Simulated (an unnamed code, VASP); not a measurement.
# HgF2 in two plane-wave programs

Wanted: the spread between two codes on one cell, functional and k mesh. The cell comes out of the VASP series on this material, whose earlier steps may have relaxed, scaled or displaced it; both programs get it as it stands.

Calculated with the unnamed code; plane waves, with VASP 6.6.1 beside it; relaxation of cell and atoms at LDA.

### 1. Set-up

It takes space group Fm-3m (No. 225, cubic). Conventional cell: a = 5.469 Å, b = 5.469 Å, c = 5.469 Å, α = 90.00°, β = 90.00°, γ = 90.00°. Hg has 8 F at 2.37 Å nearest. Nearest to F lie 4 Hg at 2.37 Å. Farther neighbours and most contacts between anions are not listed.

### 2. The unnamed code: relaxation of cell and atoms, LDA

The unnamed code runs on its default PAW (the set named soft_2) files.

The relaxed volume is the usual yardstick between codes: its relative difference is about their pressure difference at one cell divided by the bulk modulus.

input.yaml reads:

```yaml
crystal:
  lattice:
    - [0.0, 2.7345717621, 2.7345717621]
    - [2.7345717621, 0.0, 2.7345717621]
    - [2.7345717621, 2.7345717621, 0.0]
  atoms:
    - { symbol: Hg, position: [0.0, 0.0, 0.0] }
    - { symbol: F, position: [0.75, 0.75, 0.75] }
    - { symbol: F, position: [0.25, 0.25, 0.25] }
hamiltonian:
  xc: lda
  pseudopotentials: { kind: paw }
kpoints:
  mp_grid: { grid: [6, 6, 6] }
scf:
  occupations: { method: gaussian, width: 0.03 }
relax:
  f_tol: 0.01
  max_steps: 60
  cell: { stress_tol: 0.05 }
output:
  forces: true
  stress: true
  write_density: true
  write_potential: true
  elf: true
  volumetric_format: npy
```

Command:

```sh
$ dft run input.yaml --threads 4 --pin off --max-ram 9216MiB --backend cpu --events-out ev --progress --plain --runs-dir out
```

Numbers of over 12 decimals in the logs are rounded to 6 here.

What it wrote:

```text
Engine: dft, aarch64-unknown-linux-gnu
Pseudopotentials: kind: paw
Pseudopotential: Hg, paw, valence charge 20, recommended cutoff 420 eV (normal), Hg.paw
Pseudopotential: F, paw, valence charge 7, recommended cutoff 420 eV (normal), F.paw
Functional definition: SPW92
  exchange = slater_x
  correlation = pw_c
Crystal: 3 atoms, lattice volume = 40.898 Å³
Basis set: ecut = 420 eV, 821 PW (Γ)
Bands: 21, of which v1, the nominal top of the filled ones, is band 17 counted from 1 (16 counted from 0)
Symmetry: 48 space group operations
Space group: Fm-3m (ITA 225), of the structure as read, at distance tolerance 3.4e-5 Å
k-points: 16 of 216
Non-local potential: Hg, projectors of the file, l = 0: 3, l = 1: 2, l = 2: 2, l = 3: 1
Non-local potential: F, projectors of the file, l = 0: 2, l = 1: 2, l = 2: 1
PAW form: soft (Blöchl's): semilocal exchange-correlation on the pseudo side does not see the compensation charge
PAW frozen core: Hg, regenerated for the run's functional, and the local potential with it (the file was generated under x = pbe(κ = 0.804, μ = 0.219515), c = pbe(β = 0.066725))
PAW frozen core: F, regenerated for the run's functional, and the local potential with it (the file was generated under x = pbe(κ = 0.804, μ = 0.219515), c = pbe(β = 0.066725))
PAW one-centre angular grid: Hg, 590 points (default); XC on 64 Gauss nodes
PAW one-centre angular grid: F, 110 points (default); XC on 64 Gauss nodes
Initial density: superposition of atomic densities (neutral atoms: chi_scale 0, normalization atom), corrected by the library's trained network
Initial wavefunctions: pseudopotential atomic-orbital guess
Functional: x = slater, c = lda
SCF iter   1: F=—  HF=-15108.612421 eV  |F-HF|=—  |Δ(HF+E_count)|=         —  Δρ=2.21e-2  dr2=1.41e-1  ethr=1.77e-3  ⟨swp⟩=5.5  Hψ=1401  notcnv=0
preconditioner: auto → none  [insulator: Δε(μ)=0.506 eV  Ē_g=14.852 eV  σ=0.030 eV  W_gap=1.00  n_scr=14 (ndim 8)  ℏωp=29.6 eV  f_vac=0.123  D(μ)=0.00/eV (n_scr^D=0)  ε∞_Penn≈5.0]
SCF iter   2: F=—  HF=-15108.586062 eV  |F-HF|=—  |Δ(HF+E_count)|=   2.64e-2  Δρ=1.36e-2  dr2=4.40e-2  ethr=4.15e-4  ⟨swp⟩=2.0  Hψ=736  notcnv=0
SCF iter   3: F=—  HF=-15108.573211 eV  |F-HF|=—  |Δ(HF+E_count)|=   1.29e-2  Δρ=2.06e-3  dr2=8.16e-4  ethr=1.29e-4  ⟨swp⟩=2.0  Hψ=594  notcnv=0
SCF iter   4: F=—  HF=-15108.572927 eV  |F-HF|=—  |Δ(HF+E_count)|=   2.84e-4  Δρ=7.45e-4  dr2=6.85e-5  ethr=2.40e-6  ⟨swp⟩=1.1  Hψ=445  notcnv=0
SCF iter   5: F=—  HF=-15108.572899 eV  |F-HF|=—  |Δ(HF+E_count)|=   2.82e-5  Δρ=2.12e-5  dr2=9.78e-8  ethr=2.02e-7  ⟨swp⟩=2.0  Hψ=608  notcnv=0
SCF iter   6: F=-15108.572899 eV  HF=-15108.572899 eV  |F-HF|=4.37e-10  |Δ(HF+E_count)|=   1.44e-8  Δρ=2.60e-6  dr2=1.60e-9  ethr=2.88e-10  ⟨swp⟩=5.7  Hψ=1841  notcnv=0
SCF 1 converged in 6 iterations: F = -15108.572899 eV  dr2 = 1.60e-9
  greatest PAW one-centre occupation: 1.000 electrons in one spin orbital (limit 2), on the Hg atom at site 0 (counted from 0), in its partial waves of l = 0
relax step   1: F+E_penalty+E_count = -15108.57289855 eV  Δ(F+E_penalty+E_count) = +0.000e0 eV  max|allowed force component| = 9.252e-18 eV/Å  Δτ_max = 0.0000 Å  P = -1.026 GPa  Ω = 40.898 Å³  (6 SCF iters, dr2 threshold 1.00e-7 eV, accepted)
[...]
relax step   2: F+E_penalty+E_count = -15108.57618278 eV  Δ(F+E_penalty+E_count) = -3.284e-3 eV  max|allowed force component| = 7.286e-17 eV/Å  Δτ_max = 0.0000 Å  P = +0.273 GPa  Ω = 40.478 Å³  energy of the carried Pulay correction = +2.284e-3 eV  (5 SCF iters, dr2 threshold 3.00e-7 eV, accepted)
[...]
relax step   3: F+E_penalty+E_count = -15108.57577828 eV  Δ(F+E_penalty+E_count) = +4.045e-4 eV  max|allowed force component| = 4.240e-17 eV/Å  Δτ_max = 0.0000 Å  P = -0.002 GPa  Ω = 40.566 Å³  energy of the carried Pulay correction = +1.806e-3 eV  (4 SCF iters, dr2 threshold 1.87e-7 eV, accepted)
[...]
relax step   4: F+E_penalty+E_count = -15108.57443243 eV  Δ(F+E_penalty+E_count) = +1.346e-3 eV  max|allowed force component| = 4.240e-17 eV/Å  Δτ_max = 0.0000 Å  P = -0.075 GPa  Ω = 40.566 Å³  stress off target by 7.48e-2 GPa  SCF on the basis re-selected at this cell (its energy is not comparable with the rows above)  (6 SCF iters)
[...]
relax step   5: F+E_penalty+E_count = -15108.57456596 eV  Δ(F+E_penalty+E_count) = -1.335e-4 eV  max|allowed force component| = 2.660e-17 eV/Å  Δτ_max = 0.0000 Å  P = -0.002 GPa  Ω = 40.542 Å³  energy of the carried Pulay correction = +1.278e-4 eV  (4 SCF iters, dr2 threshold 1.40e-8 eV, accepted)
[...]
relax step   6: F+E_penalty+E_count = -15108.57456596 eV  Δ(F+E_penalty+E_count) = -1.108e-9 eV  max|allowed force component| = 2.660e-17 eV/Å  Δτ_max = 0.0000 Å  P = -0.005 GPa  Ω = 40.542 Å³  stress off target by 4.67e-3 GPa  SCF on the basis re-selected at this cell (its energy is not comparable with the rows above)  (4 SCF iters)
basis re-selected at this cell: Δ(F+E_penalty+E_count) = -1.108e-9 eV, ΔP = -0.002 GPa vs the last step (what re-selecting the basis moved, of the pressure what is left beyond the Pulay correction that the steps carried, after the strain that the cell walked since its last selection, with what the two solves' SCF thresholds leave and, on support functions, any second-order correction that the steps lacked; it is no m [...]
SCF converged after 4 iterations
Free energy (F): -15108.574566 eV
Harris-Foulkes:  -15108.574566 eV  (|F-HF|=3.64e-12)
Internal energy: -15108.574566 eV  (E = F + TS)
E sigma→0 (E₀):  -15108.574566 eV
Fermi energy:    7.818936 eV
--- Per-component energies (eV) ---
  E_band       = -474.455202
  E_kinetic    = 1010.788386
  E_local      = -3730.713653  (includes V_loc(G=0)·N_el)
  E_nonlocal   = 236.964775
  E_hartree    = 1523.973050
  E_xc         = -371.829842
  E_vxc        = -459.913366  (∫ρ·V_xc dr)
  E_paw        = -10030.096808  (= ΣΔE_a)
  E_vpaw       = -579.532790  (= ΣTr[D̂ρ^β])
  E_aug_tail   = 0.005321  (compensation charges beyond the density's cutoff)
  E_ewald      = -3748.468391
  E_core_change = 0.802596  (= ΣΔE_core)
  E_smearing   = -0.000000  (= −TS)
  E_closure    = -0.000000  (closes the sum)
  Σ components = -15108.574566   (vs F -15108.574566, Δ=0.00e0)
--- Forces (eV/Å), atoms counted from 1 ---
  atom   1  Hg     0.00000000    -0.00000000     0.00000000
  atom   2  F      0.00000000    -0.00000000     0.00000000
  atom   3  F      0.00000000     0.00000000    -0.00000000
  max |Σ_I F_I| component: 2.08e-17 eV/Å
--- Stress (GPa, compression-positive) ---
       -0.004671      -0.000000       0.000000
       -0.000000      -0.004671      -0.000000
       -0.000000      -0.000000      -0.004671
  P = ⅓ Tr σ = -0.0047 GPa (-0.047 kbar)
--- Band table (eV; the first three rows and the last of 16) ---
  k-point 0: bands = [... 13 lower, 5.6523, 7.4714, 7.4714, 7.4714, 8.1651, 19.0180, 19.0180, 19.0180]
  k-point 1: bands = [... 13 lower, 5.6181, 7.0217, 7.3883, 7.3883, 9.3239, 17.5877, 19.4194, 19.4194]
  k-point 2: bands = [... 13 lower, 5.2643, 5.8549, 7.3231, 7.3231, 11.1357, 16.0515, 20.3012, 20.3012]
  k-point 15: bands = [... 13 lower, 5.1528, 6.0265, 6.4230, 7.2079, 12.7619, 16.9886, 18.0533, 19.1215]
--- Relaxed structure (4 steps of the walk, 4 accepted, 2 SCFs on fresh bases) ---
  F+E_penalty+E_count = -15108.57456596 eV   max|allowed force component| = 2.660e-17 eV/Å   (the final SCF, on the basis selected at the relaxed cell)
  cell:  # Å, volume = 40.5419 Å³
    - [0, 2.726620, 2.726620]
    - [2.726620, 0, 2.726620]
    - [2.726620, 2.726620, 0]
  atoms:
    - { symbol: Hg, position: [0, 0, 0] }
    - { symbol: F, position: [0.750000, 0.750000, 0.750000] }
    - { symbol: F, position: [0.25, 0.25, 0.25] }
```

Elapsed: 1.8 s, on 4 threads of Arm Neoverse V1, shared host; peak memory 0.38 GiB.

### 3. VASP: relaxation of cell and atoms, LDA

The same cell, functional (in two slightly different forms), mesh and smearing now go to VASP, with its own data sets and cutoff.

Lines of VASP's logs that name or quote its potential files are left out.

INCAR reads:

```
SYSTEM = HgF2
PREC = Accurate
ENCUT = 520
EDIFF = 1E-06
NELM = 100
ISMEAR = 0
SIGMA = 0.03
LREAL = .FALSE.
ALGO = Normal
GGA = CA
NBANDS = 19
LORBIT = 11
LWAVE = .FALSE.
LCHARG = .FALSE.
KPAR = 4
IBRION = 2
NSW = 50
ISIF = 3
EDIFFG = -0.006
```

POSCAR reads:

```
HgF2
1.0
    0.0000000000      2.7345717621      2.7345717621
    2.7345717621      0.0000000000      2.7345717621
    2.7345717621      2.7345717621      0.0000000000
Hg F
1 2
Direct
    0.0000000000      0.0000000000      0.0000000000
    0.7500000000      0.7500000000      0.7500000000
    0.2500000000      0.2500000000      0.2500000000
```

KPOINTS reads:

```
Automatic mesh
0
Gamma
6 6 6
0 0 0
```

Potentials, in the order of the species: Hg and F (LDA family, release 64).

Command:

```sh
$ mpirun -np 4 vasp_std
```

What it wrote:

```text
[banner, memory and clock lines left out]
running    4 mpi-ranks, on    1 nodes
 distrk:  each k-point on    1 cores,    4 groups
 distr:  one band on    1 cores,    1 groups

 POSCAR found type information on POSCAR HgF
 POSCAR found :  2 types and       3 ions
 LDA part: xc-table for (Slater(with rela. corr.)+CA(PZ))
 , standard interpolation
 POSCAR, INCAR and KPOINTS ok, starting setup
 FFT: planning ... GRIDC
 FFT: planning ... GRID_SOFT
 FFT: planning ... GRID
 WAVECAR not read
 entering main loop
       N       E                     dE             d eps       ncg     rms          rms(c)
DAV:   1     0.197579624257E+03    0.19758E+03   -0.15262E+04   632   0.136E+03
DAV:   2    -0.240886998823E+01   -0.19999E+03   -0.19257E+03   660   0.348E+02
DAV:   3    -0.113914899613E+02   -0.89826E+01   -0.89539E+01   682   0.783E+01
DAV:   4    -0.114357659663E+02   -0.44276E-01   -0.44273E-01   656   0.573E+00
DAV:   5    -0.114359329908E+02   -0.16702E-03   -0.16702E-03   680   0.321E-01    0.115E+01
DAV:   6    -0.996217021665E+01    0.14738E+01   -0.40218E+00   785   0.298E+01    0.928E+00
DAV:   7    -0.993624923144E+01    0.25921E-01   -0.47517E-01   620   0.724E+00    0.548E+00
DAV:   8    -0.990641923362E+01    0.29830E-01   -0.11509E-01   647   0.323E+00    0.561E-01
DAV:   9    -0.990160994384E+01    0.48093E-02   -0.15221E-02   743   0.155E+00    0.115E-01
DAV:  10    -0.990174255865E+01   -0.13261E-03   -0.24575E-03   635   0.598E-01    0.628E-02
DAV:  11    -0.990176191788E+01   -0.19359E-04   -0.11401E-04   663   0.205E-01    0.522E-02
DAV:  12    -0.990175158200E+01    0.10336E-04   -0.33581E-05   759   0.108E-01    0.849E-03
DAV:  13    -0.990175173219E+01   -0.15019E-06   -0.47290E-06   638   0.222E-02
   1 F= -.99017517E+01 E0= -.99017517E+01  d E =-.990175E+01
 curvature:   0.00 expect dE= 0.000E+00 dE for cont linesearch  0.000E+00
 trial: gam= 0.00000 g(F)=  0.215E-46 g(S)=  0.162E-04 ort = 0.000E+00 (trialstep = 0.100E+01)
 search vector abs. value=  0.162E-04
 bond charge predicted
       N       E                     dE             d eps       ncg     rms          rms(c)
DAV:   1    -0.990196659176E+01   -0.21501E-03   -0.41407E-03   644   0.681E-01    0.113E-01
DAV:   2    -0.990177038506E+01    0.19621E-03   -0.66695E-04   641   0.224E-01    0.216E-02
DAV:   3    -0.990175459790E+01    0.15787E-04   -0.38462E-05   632   0.125E-01    0.317E-02
DAV:   4    -0.990175268321E+01    0.19147E-05   -0.54836E-06   605   0.261E-02    0.245E-02
DAV:   5    -0.990175198445E+01    0.69876E-06   -0.12076E-06   359   0.106E-02
   2 F= -.99017520E+01 E0= -.99017520E+01  d E =-.252260E-06
 trial-energy change:   -0.000000  1 .order   -0.000002   -0.000016    0.000012
 step:   0.5681(harm=  0.5681)  dis= 0.00000  next Energy=    -9.901756 (dE=-0.461E-05)
 reached required accuracy - stopping structural energy minimisation
```

From OUTCAR (step 3):

```text
ion  position               nearest neighbor table
   1  0.000  0.000  0.000-   2 2.37   2 2.37   2 2.37   2 2.37   3 2.37   3 2.37   3 2.37   3 2.37

  LATTYP: Found a face centered cubic cell.
 ALAT       =     5.4691435242

 Subroutine GETGRP returns: Found 48 space group operations
 (whereof 48 operations were pure point group operations)

The static configuration has the point symmetry O_h .

 Found     16 irreducible k-points:

   k-points           NKPTS =     16   k-points in BZ     NKDIM =     16   number of bands    NBANDS=     19

   dimension x,y,z NGX =    30 NGY =   30 NGZ =   30
   dimension x,y,z NGXF=    60 NGYF=   60 NGZF=   60

   ENCUT  =  520.0 eV  38.22 Ry    6.18 a.u.   7.19  7.19  7.19*2*pi/ulx,y,z

   NELECT =      26.0000    total number of electrons

 k-points in reciprocal lattice and weights: Automatic mesh
   0.00000000  0.00000000  0.00000000       0.005
   0.16666667  0.00000000  0.00000000       0.037
   0.33333333  0.00000000  0.00000000       0.037
   0.50000000  0.00000000  0.00000000       0.019
   0.16666667  0.16666667  0.00000000       0.028
   0.33333333  0.16666667  0.00000000       0.111
   0.50000000  0.16666667  0.00000000       0.111
  -0.33333333  0.16666667  0.00000000       0.111
  -0.16666667  0.16666667  0.00000000       0.056
[...]
-0.33333333  0.33333333  0.16666667       0.111
  -0.33333333  0.50000000  0.16666667       0.056

 average (electrostatic) potential at core
       1 -41.0042       2 -77.7894       3 -77.7894

 E-fermi :  -0.6008

 k-point     1 :       0.0000    0.0000    0.0000
  band No.  band energies     occupation
    ...
      9      -2.5706      2.00000
     10      -2.5706      2.00000
     11      -0.8195      2.00000
     12      -0.8195      2.00000
     13      -0.8195      2.00000
     14      -0.1093      0.00000
     15      10.7356      0.00000
     16      10.7356      0.00000
     17      10.7356      0.00000
     18      14.4432      0.00000
    ...

 k-point     2 :       0.1667    0.0000    0.0000
  band No.  band energies     occupation
    ...
      9      -2.6132      2.00000
     10      -2.6132      2.00000
     11      -1.2631      2.00000
     12      -0.9004      2.00000
     13      -0.9004      2.00000
     14       1.0498      0.00000
     15       9.3112      0.00000
     16      11.1296      0.00000
     17      11.1296      0.00000
     18      16.4124      0.00000
    ...

 k-point     3 :       0.3333    0.0000    0.0000
  band No.  band energies     occupation
    ...
      9      -2.9720      2.00000
     10      -2.9720      2.00000
     11      -2.4180      2.00000
     12      -0.9612      2.00000
     13      -0.9612      2.00000
     14       2.8568      0.00000
     15       7.7781      0.00000
     16      11.9936      0.00000
     17      11.9936      0.00000
     18      17.0551      0.00000
    ...

  Total        0.0139358      0.0139358      0.0139358      0.0000000      0.0000000      0.0000000
  in kB        0.5464235      0.5464235      0.5464235      0.0000000      0.0000000      0.0000000
  external PRESSURE =       0.5464235 kB  Pullay stress =       0.0000000 kB

  energy-cutoff  :      520.00
  volume of cell :       40.86
      direct lattice vectors                 reciprocal lattice vectors
     0.000000000  2.733765634  2.733765634    -0.182897902  0.182897902  0.182897902
     2.733765634  0.000000000  2.733765634     0.182897902 -0.182897902  0.182897902
     2.733765634  2.733765634 -0.000000000     0.182897902  0.182897902 -0.182897902

 POSITION                                       TOTAL-FORCE (eV/Angst)
 -----------------------------------------------------------------------------------
      2.73377      5.46753      2.73377        -0.000000     -0.000000      0.000000
      4.10065      4.10065      4.10065        -0.000000     -0.000000     -0.000000
      1.36688      1.36688      1.36688         0.000000      0.000000      0.000000
 -----------------------------------------------------------------------------------
    total drift:                                0.000000     -0.000000      0.000000

  FREE ENERGIE OF THE ION-ELECTRON SYSTEM (eV)
  ---------------------------------------------------
  free  energy   TOTEN  =        -9.9017519844 eV

  energy  without entropy=       -9.9017519844  energy(sigma->0) =       -9.90175198

 reached required accuracy - stopping structural energy minimisation

 total charge
# of ion       s       p       d       tot
------------------------------------------
    1        0.388   0.252   9.586  10.226
    2        1.736   4.276   0.000   6.013
    3        1.736   4.276   0.000   6.013
--------------------------------------------------
tot          3.861   8.804   9.586  22.251

[... 3 further parts left out ...]
```

CONTCAR:

```
HgF2
   1.00000000000000
     0.0000000000000000    2.7337656340797580    2.7337656340797580
     2.7337656340797580    0.0000000000000000    2.7337656340797580
     2.7337656340797580    2.7337656340797580   -0.0000000000000000
  Hg              F
     1     2
Direct
     1.0000000000000000    0.0000000000000000    1.0000000000000000
     0.7500000000000000    0.7500000000000000    0.7500000000000000
     0.2500000000000000    0.2500000000000000    0.2500000000000000
```

### 4. Side by side

Known differences besides the PAW data sets themselves: the two LDA forms differ slightly; both relaxations stop at a tolerance, which leaves soft axes loose, and VASP keeps its plane-wave basis; the data sets hold 34 valence electrons in the unnamed code (default PAW (the set named soft_2) files) and 26 in VASP; the cutoff is 420 eV in the unnamed code and 520 eV in VASP; the unnamed code makes its cores anew for this functional, VASP keeps those of its LDA data sets; the unnamed code adds a Pulay correction to the stress that steers its cell, VASP none. Total energies have different zeros and are not compared.

Both answers:

```tsv
quantity	unnamed code	VASP	difference
volume (Å³)	40.54	40.86	-0.78 %
edge a after relaxation, in the typed setting (Å)	3.856	3.866	-0.26 %
```

The walks stopped with 0.00 GPa left in the unnamed code and 0.05 GPa in VASP; each walk ends within a tolerance, so the volume difference is uncertain by about these residues over the bulk modulus, most in soft cells.

### 5. Outcome

| Quantity | Value |
| --- | --- |
| difference in volume (relaxation of cell and atoms, LDA) | -0.78 % |

In words: The difference in volume is -0.78 % (relaxation of cell and atoms, LDA), within the 1.2 % picked in this series as the mark of a large difference, as far as the stopping tolerances let one tell. How closely two codes agree says nothing of how well the functional describes the real material.

[Lines on the potential files, build, host, timing and source positions are cut from VASP's logs without a mark.]

[Logs are printed without paths, hosts, clocks, repeated set-up lines and the standing remarks that a program may print on its own settings, such as how far it seeks lower states.]

[Hosts, paths, dates, database ids (printed as entryN), source tags and the programs' standing remarks are cut or masked in the printed files.]
